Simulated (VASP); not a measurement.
# Ca3GeN (Pm-3m) in VASP: single point with r2SCAN

Aim: the single point of Ca3GeN with r2SCAN.

Program: VASP 6.6.1. These are calculated values, not measurements. Logs are shortened: lines on timing, memory, paths and dates and some standing lists are left out, and cuts for length are marked.

### 1 The cell of the first run

It takes space group Pm-3m (No. 221, cubic). Conventional cell: a = 4.757 Å, b = 4.757 Å, c = 4.757 Å, α = 90.00°, β = 90.00°, γ = 90.00°. Ca (site symmetry 4/mmm) has 2 N at 2.38 Å within 3.1 Å. Within 4.4 Å of Ge (site symmetry m-3m) lie 12 Ca at 3.36 Å and 8 N at 4.12 Å. Within 3.1 Å of N (site symmetry m-3m) lie 6 Ca at 2.38 Å.

### 2 Single point, r2SCAN

Contents of POSCAR:

```
Ca3GeN
1.0
    4.7573000000      0.0000000000      0.0000000000
    0.0000000000      4.7573000000      0.0000000000
    0.0000000000      0.0000000000      4.7573000000
Ca Ge N
3 1 1
Direct
    0.0000000000      0.5000000000      0.5000000000
    0.5000000000      0.0000000000      0.5000000000
    0.5000000000      0.5000000000      0.0000000000
    0.0000000000      0.0000000000      0.0000000000
    0.5000000000      0.5000000000      0.5000000000
```

Contents of INCAR.step1:

```
SYSTEM = Ca3GeN
PREC     = Accurate       ! precision mode
ENCUT    = 520            ! plane-wave cutoff, eV
ISMEAR   = 0              ! smearing method
SIGMA    = 0.1            ! smearing width, eV
LREAL    = .FALSE.        ! projectors in reciprocal space
LASPH    = .TRUE.         ! aspherical terms in the spheres
NELM     = 60             ! most SCF steps
NBANDS   = 32             ! bands
GGA      = PE             ! functional
ALGO     = Normal         ! electronic algorithm
EDIFF    = 1E-4           ! SCF threshold, eV
LWAVE    = .TRUE.         ! write WAVECAR
LCHARG   = .FALSE.        ! write CHGCAR
```

Contents of INCAR.step2:

```
SYSTEM = Ca3GeN
PREC     = Accurate       ! precision mode
ENCUT    = 520            ! plane-wave cutoff, eV
EDIFF    = 1E-6           ! SCF threshold, eV
ISMEAR   = 0              ! smearing method
SIGMA    = 0.1            ! smearing width, eV
LREAL    = .FALSE.        ! projectors in reciprocal space
LASPH    = .TRUE.         ! aspherical terms in the spheres
NELM     = 60             ! most SCF steps
ALGO     = Normal         ! electronic algorithm
ISIF     = 2              ! what is computed and relaxed
LWAVE    = .FALSE.        ! write WAVECAR
LCHARG   = .FALSE.        ! write CHGCAR
METAGGA  = R2SCAN         ! meta-GGA
LMIXTAU  = .TRUE.       
NBANDS   = 32             ! bands
ISTART   = 1
```

Contents of KPOINTS:

```
regular mesh
0
G
  4 4 4
  0 0 0
```

Potentials or basis: VASP PAW PBE potentials, release 64 (Ca_sv, Ge_d, N).

Launch:

```sh
$ cat potpaw_PBE.64/Ca_sv/POTCAR potpaw_PBE.64/Ge_d/POTCAR potpaw_PBE.64/N/POTCAR > POTCAR
$ cp INCAR.step1 INCAR
$ mpirun -np 1 vasp_std > vasp.out
$ cp INCAR.step2 INCAR
$ mpirun -np 1 vasp_std > vasp.out
```

OUTCAR:

```text
SYSTEM = Ca3GeN
   PREC = Accurate
   ENCUT = 520
   EDIFF = 1E-6
   ISMEAR = 0
   LREAL = .FALSE.
   LASPH = .TRUE.
   NELM = 60
   ISIF = 2
   METAGGA = R2SCAN
   ISTART = 1

 ion  position               nearest neighbor table
   1  0.000  0.500  0.500-   5 2.38   5 2.38
   2  0.500  0.000  0.500-   5 2.38   5 2.38
   3  0.500  0.500  0.000-   5 2.38   5 2.38
   4  0.000  0.000  0.000-
   5  0.500  0.500  0.500-   1 2.38   2 2.38   3 2.38   3 2.38   2 2.38   1 2.38

  LATTYP: Found a simple cubic cell.
 ALAT       =     4.7573000000

  Lattice vectors:

 A1 = (   4.7573000000,   0.0000000000,   0.0000000000)
 A2 = (   0.0000000000,   4.7573000000,   0.0000000000)
 A3 = (   0.0000000000,   0.0000000000,   4.7573000000)

Analysis of symmetry for initial positions (statically):
=====================================================================
 Subroutine PRICEL returns:
 Original cell was already a primitive cell.

 Routine SETGRP: Setting up the symmetry group for a
 simple cubic supercell.

 Subroutine GETGRP returns: Found 48 space group operations
 (whereof 48 operations were pure point group operations)
 out of a pool of 48 trial point group operations.

The static configuration has the point symmetry O_h .

Analysis of symmetry for dynamics (positions and initial velocities):
=====================================================================
 Subroutine PRICEL returns:
 Original cell was already a primitive cell.

 Routine SETGRP: Setting up the symmetry group for a
 simple cubic supercell.

 Subroutine GETGRP returns: Found 48 space group operations
 (whereof 48 operations were pure point group operations)
 out of a pool of 48 trial point group operations.

The dynamic configuration has the point symmetry O_h .

 Subroutine INISYM returns: Found 48 space group operations
 (whereof 48 operations are pure point group operations),
 and found     1 'primitive' translations

----------------------------------------------------------------------------------------

                                     Primitive cell

  volume of cell :     107.6668

  direct lattice vectors                    reciprocal lattice vectors
     4.757300000  0.000000000  0.000000000     0.210203267  0.000000000  0.000000000
[... 76 lines left out ...]
   NELM   =     60;   NELMIN=  2; NELMDL=  0     # of ELM steps
   EDIFF  = 0.1E-05   stopping-criterion for ELM
   LREAL  =      F    real-space projection
   EDIFFG = 0.1E-04   stopping-criterion for IOM
   NSW    =      0    number of steps for IOM
   IBRION =     -1    ionic relax: 0-MD 1-quasi-New 2-CG
   NFREE  =      0    steps in history (QN), initial steepest desc. (CG)
   ISIF   =      2    stress and relaxation
   ISYM   =      2    0-nonsym 1-usesym 2-fastsym
   POTIM  = 0.5000    time-step for ionic-motion
   TEBEG  =    0.0;   TEEND  =   0.0 temperature during run
   PSTRESS=    0.0 pullay stress
   NELECT =      49.0000    total number of electrons
   NUPDOWN=      -1.0000    fix difference up-down
   EMIN   =  10.00;   EMAX   =-10.00  energy-range for DOS
   EFERMI =   0.00;   METHOD = LEGACY
   ISMEAR =     0;   SIGMA  =   0.10  broadening in eV -4-tet -1-fermi 0-gaus
   EFERMI_NEDOS =   21; number of points for ismear=-14 and -15
   IALGO  =     38    algorithm
   IMIX   =      4    mixing-type and parameters
     AMIX     =   0.40;   BMIX     =  1.00
     AMIX_MAG =   1.60;   BMIX_MAG =  1.00
  volume/ion in A,a.u.               =      21.53       145.31
  Fermi-wavevector in a.u.,A,eV,Ry     =   1.259253  2.379643 21.575004  1.585718
  Thomas-Fermi vector in A             =   2.392822
   LORBIT       =      0    0 simple, 1 ext, 2 COOP (PROOUT), +10 PAW based schemes
   METAGGA = R2SCAN    functional components
   LHFCALC =     F    Hartree Fock is set to
   AEXX    =    0.0000 exact exchange contribution
   IVDW    =     0    specifies the selected vdW correction
   LEPSILON=     F    determine dielectric tensor
   LRPA    =     F    only Hartree local field effects (RPA)
 non-spin polarized calculation
 Gauss-broadening in eV      SIGMA  =   0.10
  energy-cutoff  :      520.00
  volume of cell :      107.67
 maximum number of plane-waves:      2945
 NGX is ok and might be reduce to    36
   NGX = 17   NGY = 17   NGZ = 17

 number of electron      48.9999991 magnetization

 Free energy of the ion-electron system (eV)
  ---------------------------------------------------
  ext. energy  EPLUGINS =         0.00000000
  ---------------------------------------------------
  free energy    TOTEN  =       -48.47005536 eV

  energy without entropy =      -48.45727296  energy(sigma->0) =      -48.46366416

 E-fermi :   3.1402     XC(G=0): -10.2380

 val. band max:        3.0658272833   @ k =   0.5000   0.2500   0.0000
 cond. band min:       3.1521801720   @ k =   0.5000   0.0000   0.0000
 fundamental gap:      0.0863528887
 Fermi energy:         3.1402069874

 k-point     1 :       0.0000    0.0000    0.0000
  band No.  band energies     occupation
      1     -38.2318      2.00000
      2     -38.1312      2.00000
      3     -38.1312      2.00000
      4     -20.5842      2.00000
      5     -20.5842      2.00000
      6     -20.5842      2.00000
[... 339 lines left out ...]
     31       7.8047      0.00000
     32       8.0840      0.00000

------------------------ aborting loop because EDIFF is reached ----------------------------------------

  FORCE on cell =-STRESS in cart. coord.  units (eV):
  Direction    XX          YY          ZZ          XY          YZ          ZX
  --------------------------------------------------------------------------------------
  -------------------------------------------------------------------------------------
  Total        1.2194242      1.2194242      1.2194242      0.0000000      0.0000000     -0.0000000
  in kB       18.1461198     18.1461198     18.1461198      0.0000000      0.0000000     -0.0000000
  external PRESSURE =      18.1461198 kB  Pullay stress =       0.0000000 kB

 VOLUME and BASIS-vectors are now :
 -----------------------------------------------------------------------------
  energy-cutoff  :      520.00
  volume of cell :      107.67
      direct lattice vectors                 reciprocal lattice vectors
     4.757300000  0.000000000  0.000000000     0.210203267  0.000000000  0.000000000
     0.000000000  4.757300000  0.000000000     0.000000000  0.210203267  0.000000000
     0.000000000  0.000000000  4.757300000     0.000000000  0.000000000  0.210203267

 POSITION                                       TOTAL-FORCE (eV/Angst)
 -----------------------------------------------------------------------------------
      0.00000      2.37865      2.37865         0.000000      0.000000      0.000000
      2.37865      0.00000      2.37865         0.000000      0.000000      0.000000
      2.37865      2.37865      0.00000         0.000000      0.000000      0.000000
      0.00000      0.00000      0.00000         0.000000      0.000000      0.000000
      2.37865      2.37865      2.37865         0.000000      0.000000      0.000000
 -----------------------------------------------------------------------------------
    total drift:                                0.000000      0.000000      0.000000

  FREE ENERGIE OF THE ION-ELECTRON SYSTEM (eV)
  ---------------------------------------------------
  free  energy   TOTEN  =       -48.4700553635 eV

  energy  without entropy=      -48.4572729591  energy(sigma->0) =      -48.46366416
```

Wall time 85 s (1 thread of Intel Xeon Platinum 8375C at 2.90GHz (Ice Lake), shared host); peak memory 0.23 GiB.

Results:

| Property | Result |
| --- | --- |
| Free energy | -48.4701 eV |
| Pressure | 1.8 GPa |

Levels at points of the mesh, in eV from the Fermi level:
```csv
k point,band 22,band 23,band 24,band 25,band 26,band 27,band 28,band 29
"(0.00, 0.00, 0.00)",-0.64,1.10,1.10,1.10,1.45,1.45,2.59,2.59
"(0.50, 0.00, 0.00)",-0.66,-0.66,0.01,0.01,2.57,3.20,3.78,4.28
"(0.50, 0.50, 0.00)",-0.92,-0.80,-0.80,-0.16,3.67,3.99,3.99,4.32
"(0.50, 0.50, 0.50)",-2.34,-0.78,-0.78,-0.78,3.29,3.29,3.29,4.66
```

Caveat: the PAW data sets were made with another functional, which shifts forces and pressure a little.
